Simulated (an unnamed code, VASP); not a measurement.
## CrSbO4 in two plane-wave programs

Aim: how closely do two programs agree when they are given the same cell, functional and k mesh? The cell is taken from a series of runs on this material, whose earlier steps may have relaxed, scaled, displaced or heated it; both programs get it as it stands.

Main program and level: unnamed code; plane waves, with VASP 6.6.1 beside it; PBE0.

In doubt: where a d or f shell is part filled, a hybrid can land on a higher state, so the values of those runs are not to be relied on.

## 1. Starting point

The structure is tetragonal, space group I-4m2 (No. 119). The conventional cell has a = 3.967 Å, b = 3.967 Å, c = 9.682 Å, α = 90.00°, β = 90.00°, γ = 90.00°. Nearest to Sb lie 6 O at 1.97 to 2.03 Å. Cr has 6 O at 1.99 to 2.03 Å nearest. Nearest to O lie 1 Sb at 1.97 Å and 2 Cr at 2.03 Å. Nearest to O lie 1 Cr at 1.99 Å and 2 Sb at 2.03 Å. O has 1 Sb at 1.97 Å and 2 Cr at 2.03 Å nearest. Nearest to O lie 1 Cr at 1.99 Å and 2 Sb at 2.03 Å. Farther neighbours and most contacts between anions are not listed.

## 2. The unnamed code: single point, PBE0

The unnamed code runs on its default PAW (the set named soft_2) files.

With cell and atoms fixed, the geometry can't cause a difference; cores, projectors, grids and the points listed under the comparison can.

The input, input.yaml:

```yaml
crystal:
  lattice:
    - [7.93423398, 0.0, 0.0]
    - [0.0, 3.96711699, 0.0]
    - [-1.9835585, -1.9835585, 4.84124009]
  atoms:
    - { symbol: Sb, position: [0.2500024538, 0.5000050347, 1.00693e-05] }
    - { symbol: Sb, position: [0.7500024538, 0.5000050347, 1.00693e-05] }
    - { symbol: Cr, position: [0.3749995569, 0.249998676, 0.499997352], spin: 2.5 }
    - { symbol: Cr, position: [0.8749995569, 0.249998676, 0.499997352], spin: 2.5 }
    - { symbol: O, position: [0.1480700366, 0.2961403735, 0.592280747] }
    - { symbol: O, position: [0.6480700366, 0.2961403735, 0.592280747] }
    - { symbol: O, position: [0.4779804913, 0.455960632, 0.9119212641] }
    - { symbol: O, position: [0.9779804913, 0.455960632, 0.9119212641] }
    - { symbol: O, position: [0.3519299228, 0.7038613302, 0.4077226603] }
    - { symbol: O, position: [0.8519299228, 0.7038613302, 0.4077226603] }
    - { symbol: O, position: [0.2720175386, 0.0440339537, 0.0880679073] }
    - { symbol: O, position: [0.7720175386, 0.0440339537, 0.0880679073] }
magnetization:
  spin_polarized: true
kpoints:
  mp_grid: { grid: [2, 4, 4] }
scf:
  lower_state_search: "off"
  occupations: { method: fermi_dirac, width: 0.02 }
hamiltonian:
  xc: pbe0
output:
  efg:
    contact_densities: true
    quadrupole_moments_barn: { Sb: -0.543, Cr: -0.15, O: -0.02558 }
  forces: false
```

The run is started by

```sh
dft run input.yaml --threads 4 --pin off --max-ram 8192MiB --backend cpu --events-out ev --progress --plain --runs-dir out
```

Numbers of over 12 decimals in the logs are rounded to 6 here.

The program printed:

```text
Sb: output.efg is read without spin–orbit coupling, which moves field gradients at and beside such atoms by some per cent and up to a factor of two; PAW files take it under magnetization.noncollinear and magnetization.spin_orbit
Engine: dft, aarch64-unknown-linux-gnu
Pseudopotentials: kind: paw
Pseudopotential: Sb, paw, valence charge 15, recommended cutoff 420 eV (normal), Sb.paw
Pseudopotential: Cr, paw, valence charge 14, recommended cutoff 420 eV (normal), Cr.paw
Pseudopotential: O, paw, valence charge 6, recommended cutoff 420 eV (normal), O.paw
Functional definition: PBE0
  parameter a = 0.25
  parameter kappa = 0.804
  parameter beta = 0.066725
  exchange = (1 - a)*pbe_x(kappa = kappa, mu = beta*pi^2/3) + a*exact_x
  correlation = pbe_c(beta = beta)
Crystal: 12 atoms, lattice volume = 152.383 Å³
Basis set: ecut = 420 eV, 2991 PW (Γ)
Bands: 68, of which v1, the nominal top of the filled ones, is band 53 counted from 1 (52 counted from 0)
Symmetry: 4 space group operations
Space group: Imm2 (ITA 44), of the structure as read, at distance tolerance 5.3e-5 Å
Magnetic group: BNS 44.229 (UNI 327), of the structure as read, at distance tolerance 5.3e-5 Å
k-points: 14 of 32 (time reversal used)
Non-local potential: Sb, projectors of the file, l = 0: 2, l = 1: 2, l = 2: 2, l = 3: 2
Non-local potential: Cr, projectors of the file, l = 0: 3, l = 1: 2, l = 2: 3, l = 3: 1
Non-local potential: O, projectors of the file, l = 0: 2, l = 1: 2, l = 2: 1
PAW form: soft (Blöchl's): semilocal exchange-correlation on the pseudo side does not see the compensation charge
PAW frozen core: Sb, regenerated for the run's functional, and the local potential with it (the file was generated under x = pbe(κ = 0.804, μ = 0.219515), c = pbe(β = 0.066725))
PAW frozen core: Cr, regenerated for the run's functional, and the local potential with it (the file was generated under x = pbe(κ = 0.804, μ = 0.219515), c = pbe(β = 0.066725))
PAW frozen core: O, regenerated for the run's functional, and the local potential with it (the file was generated under x = pbe(κ = 0.804, μ = 0.219515), c = pbe(β = 0.066725))
PAW one-centre angular grid: Sb, 590 points (default); XC on 64 Gauss nodes
PAW one-centre angular grid: Cr, 590 points (default); XC on 64 Gauss nodes
PAW one-centre angular grid: O, 110 points (default); XC on 64 Gauss nodes
Initial density: superposition of atomic densities (chi_scale 0.1, normalization cell, long waves kept (reshape's long-wave potential 0.04 eV rms))
Starting moments: Σ|m| = 5 μB on 2 of 12 sites
Initial wavefunctions: pseudopotential atomic-orbital guess
Functional: x = pbe(κ = 0.804, μ = 0.219515), c = pbe(β = 0.066725), warm-up for x = 0.75 pbe(κ = 0.804, μ = 0.219515) + 0.25 exact, c = pbe(β = 0.066725)
iter 1 solved again at ethr=7.61e-3 eV; its pass at ethr=1.00e-1 eV (dr2=8.07e0 eV) is discarded
SCF iter   1: F=—  HF=-24263.103386 eV  |F-HF|=—  |Δ(HF+E_count)|=         —  Δρ=4.83e-2 (↑4.83e-2 ↓3.58e-2)  dr2=7.98e0  dr2_m=6.29e-1  M=6.000 μB ∫|m|=6.253 μB  β_m=1.00  ethr=7.61e-3  ⟨swp⟩=2.7  Hψ=9309  notcnv=0
preconditioner: auto → none  [insulator: Δε(μ)=0.165 eV  Ē_g=16.770 eV  σ=0.020 eV  W_gap=0.66  n_scr=46 (ndim 8)  ℏωp=28.5 eV  f_vac=0.066  D(μ)=1.15/eV (n_scr^D=2)]
SCF iter   2: F=—  HF=-24262.014074 eV  |F-HF|=—  |Δ(HF+E_count)|=    1.09e0  Δρ=2.41e-2 (↑2.41e-2 ↓2.23e-2)  dr2=1.60e0  dr2_m=2.39e-2  M=5.998 μB ∫|m|=6.244 μB  β_m=0.30  ethr=7.53e-3  ⟨swp⟩=3.8  Hψ=4404  notcnv=0  defer=3
SCF iter   3: F=—  HF=-24262.257769 eV  |F-HF|=—  |Δ(HF+E_count)|=   2.44e-1  Δρ=1.57e-2 (↑1.57e-2 ↓1.42e-2)  dr2=5.68e-1  dr2_m=7.55e-3  M=6.000 μB ∫|m|=6.295 μB  β_m=1.00  ethr=1.50e-3  ⟨swp⟩=3.2  Hψ=4494  notcnv=0  defer=3
SCF iter   4: F=—  HF=-24262.412288 eV  |F-HF|=—  |Δ(HF+E_count)|=   1.55e-1  Δρ=9.05e-3 (↑9.05e-3 ↓7.73e-3)  dr2=1.97e-1  dr2_m=4.51e-3  M=6.000 μB ∫|m|=6.255 μB  β_m=0.30  ethr=5.36e-4  ⟨swp⟩=3.2  Hψ=4237  notcnv=0  defer=5
iter 5 solved again at ethr=1.13e-5 eV; its pass at ethr=1.86e-4 eV (dr2=1.20e-2 eV) is discarded
SCF iter   5: F=—  HF=-24262.511698 eV  |F-HF|=—  |Δ(HF+E_count)|=   9.94e-2  Δρ=2.68e-3 (↑2.68e-3 ↓2.19e-3)  dr2=1.25e-2  dr2_m=7.65e-4  M=6.000 μB ∫|m|=6.270 μB  β_m=1.00  ethr=1.13e-5  ⟨swp⟩=5.6  Hψ=8484  notcnv=0  defer=20
SCF iter   6: F=—  HF=-24262.548858 eV  |F-HF|=—  |Δ(HF+E_count)|=   3.72e-2  Δρ=1.13e-3 (↑1.13e-3 ↓8.45e-4)  dr2=2.44e-3  dr2_m=9.23e-5  M=6.000 μB ∫|m|=6.264 μB  β_m=1.00  ethr=1.13e-5  ⟨swp⟩=3.7  Hψ=4078  notcnv=0  defer=13
SCF iter   7: F=—  HF=-24262.567587 eV  |F-HF|=—  |Δ(HF+E_count)|=   1.87e-2  Δρ=4.08e-4 (↑4.08e-4 ↓2.44e-4)  dr2=3.41e-4  dr2_m=2.67e-5  M=6.000 μB ∫|m|=6.260 μB  β_m=0.30  ethr=2.30e-6  ⟨swp⟩=4.5  Hψ=5339  notcnv=0  defer=11
Mixer restart at iter 7: flushing history
[...]
SCF iter   3: F=—  HF=-24268.453758 eV  |F-HF|=—  |Δ(HF+E_count)|=   9.91e-7  Δρ=2.70e-5 (↑2.70e-5 ↓1.83e-5)  dr2=2.22e-6  dr2_m=4.65e-7  M=6.000 μB ∫|m|=6.327 μB  β_m=0.51  ethr=1.46e-9  ⟨swp⟩=3.1  Hψ=4262  notcnv=0
iter 4 solved again at ethr=2.95e-11 eV; its pass at ethr=3.38e-10 eV (dr2=3.13e-8 eV) is discarded
[...]
SCF iter   8: F=—  HF=-24268.453787 eV  |F-HF|=—  |Δ(HF+E_count)|=   1.75e-6  Δρ=1.55e-5 (↑1.55e-5 ↓1.19e-5)  dr2=2.92e-8  dr2_m=2.55e-7  M=6.000 μB ∫|m|=6.325 μB  β_m=0.68  ethr=1.05e-11  ⟨swp⟩=5.0  Hψ=6303  notcnv=0
SCF iter   9: F=-24268.453787 eV  HF=-24268.453787 eV  |F-HF|=2.26e-9  |Δ(HF+E_count)|=   7.74e-8  Δρ=1.00e-6 (↑1.00e-6 ↓7.04e-7)  dr2=8.64e-9  dr2_m=2.68e-10  M=6.000 μB ∫|m|=6.324 μB  ethr=1.05e-11  ⟨swp⟩=4.0  Hψ=5120  notcnv=0
SCF 3 converged in 9 iterations: F = -24268.453787 eV  dr2 = 8.64e-9
hybrid outer 2: dexx = +2.154e-5 eV, tail = 4.56e-7 eV, Δε = 8.52e-3 eV (about 2.60e-4 eV left of the loop's levels)
this state was not tested for a lower state beside it, because the functional holds exact exchange (a hybrid, or Hartree-Fock), whose exchange loop this test does not read (fock_operator); the stability check (scf.self_checks: high) cannot read this state: a pseudopotential is PAW: the check reads norm-conserving sets alone
hybrid SCF converged: 2 outer / 17 inner (+18 warm-up), last move |dexx| = 2.15e-5 eV, tail = 4.56e-7 eV
Magnetization: 6.0000 μB (56.0000 up, 50.0000 down)
Absolute magnetization: 6.3390 μB (∫|ρ↑−ρ↓|, with the PAW one-centre terms)
Spin contamination: 0.0374 ħ² per cell (⟨S²⟩ above its minimum at these occupations)
Per-site moments (μB) at R_I (Å): [(0.00596616, 0.814207), (0.00596616, 0.814207), (2.482571, 0.822617), (2.482571, 0.822617), (0.00517472, 0.814240), (0.00517472, 0.814240), (0.00261163, 0.822617), (0.00261163, 0.822617), (0.00517347, 0.814207), (0.00517347, 0.814207), (0.00261248, 0.822628), (0.00261248, 0.822628)]
Free energy (F): -24268.453774 eV
Frozen-core exchange: fock
Harris-Foulkes:  -24268.453774 eV  (|F-HF|=2.26e-9)
Internal energy: -24268.453774 eV  (E = F + TS)
E sigma→0 (E₀):  -24268.453774 eV
Fermi energy:    8.267899 eV
--- Per-component energies (eV) ---
  E_band       = -1291.826738
  E_kinetic    = 2499.518155
  E_local      = -10260.190669  (includes V_loc(G=0)·N_el)
  E_nonlocal   = 1276.439348
  E_hartree    = 4276.765870
  E_xc         = -878.898662
  E_vxc        = -998.117498  (∫ρ·V_xc dr)
  E_exx        = -394.893970  (= α·E_x^exact, valence–valence)
  E_paw        = -12699.553503  (= ΣΔE_a)
  E_vpaw       = -1573.243221  (= ΣTr[D̂ρ^β])
  E_aug_tail   = 0.019761  (compensation charges beyond the density's cutoff)
  E_ewald      = -8087.154420
  E_core_change = -0.505685  (= ΣΔE_core)
  E_smearing   = -0.000000  (= −TS)
  E_closure    = -0.000000  (closes the sum)
  Σ components = -24268.453774   (vs F -24268.453774, Δ=3.64e-12)
--- PAW observables at the nuclei: V_zz in 10²¹ V/m², potentials from the cell's mean, atoms counted from 1 ---
  atom   1  Sb V_zz =   -18.628604   η = 0.0001   by run symmetry: allowed   C_q = +244.5876 MHz
            electrostatic potential = -8406.095702 V   contact ρ = 1347930.763775 e/Å³   contact ρ_s (e/Å³): all electrons +3.534044, valence +3.506958
  atom   2  Sb V_zz =   -18.628604   η = 0.0001   by run symmetry: allowed   C_q = +244.5876 MHz
            electrostatic potential = -8406.095702 V   contact ρ = 1347930.763775 e/Å³   contact ρ_s (e/Å³): all electrons +3.534044, valence +3.506958
  atom   3  Cr V_zz =    -1.723795   η = 0.0006   by run symmetry: allowed   C_q = +6.2522 MHz
            electrostatic potential = -2856.510982 V   contact ρ = 76249.724814 e/Å³   contact ρ_s (e/Å³): all electrons -3.029641, valence +2.816068
  atom   4  Cr V_zz =    -1.723795   η = 0.0006   by run symmetry: allowed   C_q = +6.2522 MHz
            electrostatic potential = -2856.510982 V   contact ρ = 76249.724814 e/Å³   contact ρ_s (e/Å³): all electrons -3.029641, valence +2.816068
  atom   5  O  V_zz =   -10.941945   η = 0.7657   by run symmetry: allowed   C_q = +6.7678 MHz
            electrostatic potential = -623.837522 V   contact ρ = 2153.509959 e/Å³   contact ρ_s (e/Å³): all electrons -0.151090, valence -0.136767
  atom   6  O  V_zz =   -10.941945   η = 0.7657   by run symmetry: allowed   C_q = +6.7678 MHz
            electrostatic potential = -623.837522 V   contact ρ = 2153.509959 e/Å³   contact ρ_s (e/Å³): all electrons -0.151090, valence -0.136767
  atom   7  O  V_zz =   +10.716187   η = 0.9776   by run symmetry: allowed   C_q = -6.6282 MHz
            electrostatic potential = -623.369139 V   contact ρ = 2152.951856 e/Å³   contact ρ_s (e/Å³): all electrons -0.048114, valence -0.043746
  atom   8  O  V_zz =   +10.716187   η = 0.9776   by run symmetry: allowed   C_q = -6.6282 MHz
            electrostatic potential = -623.369139 V   contact ρ = 2152.951856 e/Å³   contact ρ_s (e/Å³): all electrons -0.048114, valence -0.043746
  atom   9  O  V_zz =   -10.941305   η = 0.7658   by run symmetry: allowed   C_q = +6.7674 MHz
            electrostatic potential = -623.837168 V   contact ρ = 2153.509871 e/Å³   contact ρ_s (e/Å³): all electrons -0.151103, valence -0.136782
  atom  10  O  V_zz =   -10.941305   η = 0.7658   by run symmetry: allowed   C_q = +6.7674 MHz
            electrostatic potential = -623.837168 V   contact ρ = 2153.509871 e/Å³   contact ρ_s (e/Å³): all electrons -0.151103, valence -0.136782
  atom  11  O  V_zz =   +10.717014   η = 0.9774   by run symmetry: allowed   C_q = -6.6287 MHz
            electrostatic potential = -623.369085 V   contact ρ = 2152.951449 e/Å³   contact ρ_s (e/Å³): all electrons -0.048065, valence -0.043697
  atom  12  O  V_zz =   +10.717014   η = 0.9774   by run symmetry: allowed   C_q = -6.6287 MHz
            electrostatic potential = -623.369085 V   contact ρ = 2152.951449 e/Å³   contact ρ_s (e/Å³): all electrons -0.048065, valence -0.043697
--- Band table (eV; the first three rows and the last of 28) ---
  k-point 0 ↑: bands = [... 49 lower, 4.7336, 4.7416, 5.3076, 6.1630, 6.2467, 6.3773, 6.3775, 10.0500, ... 1 higher]
  k-point 1 ↑: bands = [... 49 lower, 4.8059, 4.8062, 5.3812, 6.1539, 6.2545, 6.4252, 6.4253, 10.1076, ... 1 higher]
  k-point 2 ↑: bands = [... 49 lower, 4.8683, 4.8686, 5.3076, 6.1630, 6.2467, 6.4721, 6.4722, 10.0528, ... 1 higher]
  k-point 13 ↓: bands = [... 49 lower, 5.3027, 12.0445, 12.0445, 12.9586, 12.9586, 13.6505, 13.6505, 13.8050, ... 1 higher]
  guard bands above this table: 10 of the run's 68 bands. The solve was not asked for them (output.publish_guard_bands: true or output.eigenvalues: true publishes all)
```

Wall time 2 min (4 threads of Arm Neoverse V2, shared host); peak memory 2.7 GiB.

[end of part 1 of 2]

[Lines on the potential files, build, host, timing and source positions are cut from VASP's logs without a mark.]

[Logs are printed without paths, hosts, clocks, repeated set-up lines and the standing remarks that a program may print on its own settings, such as how far it seeks lower states.]

[Hosts, paths, dates, database ids (printed as entryN), source tags and the programs' standing remarks are cut or masked in the printed files.]

[VASP runs that did not converge can be left out without a line of their own.]
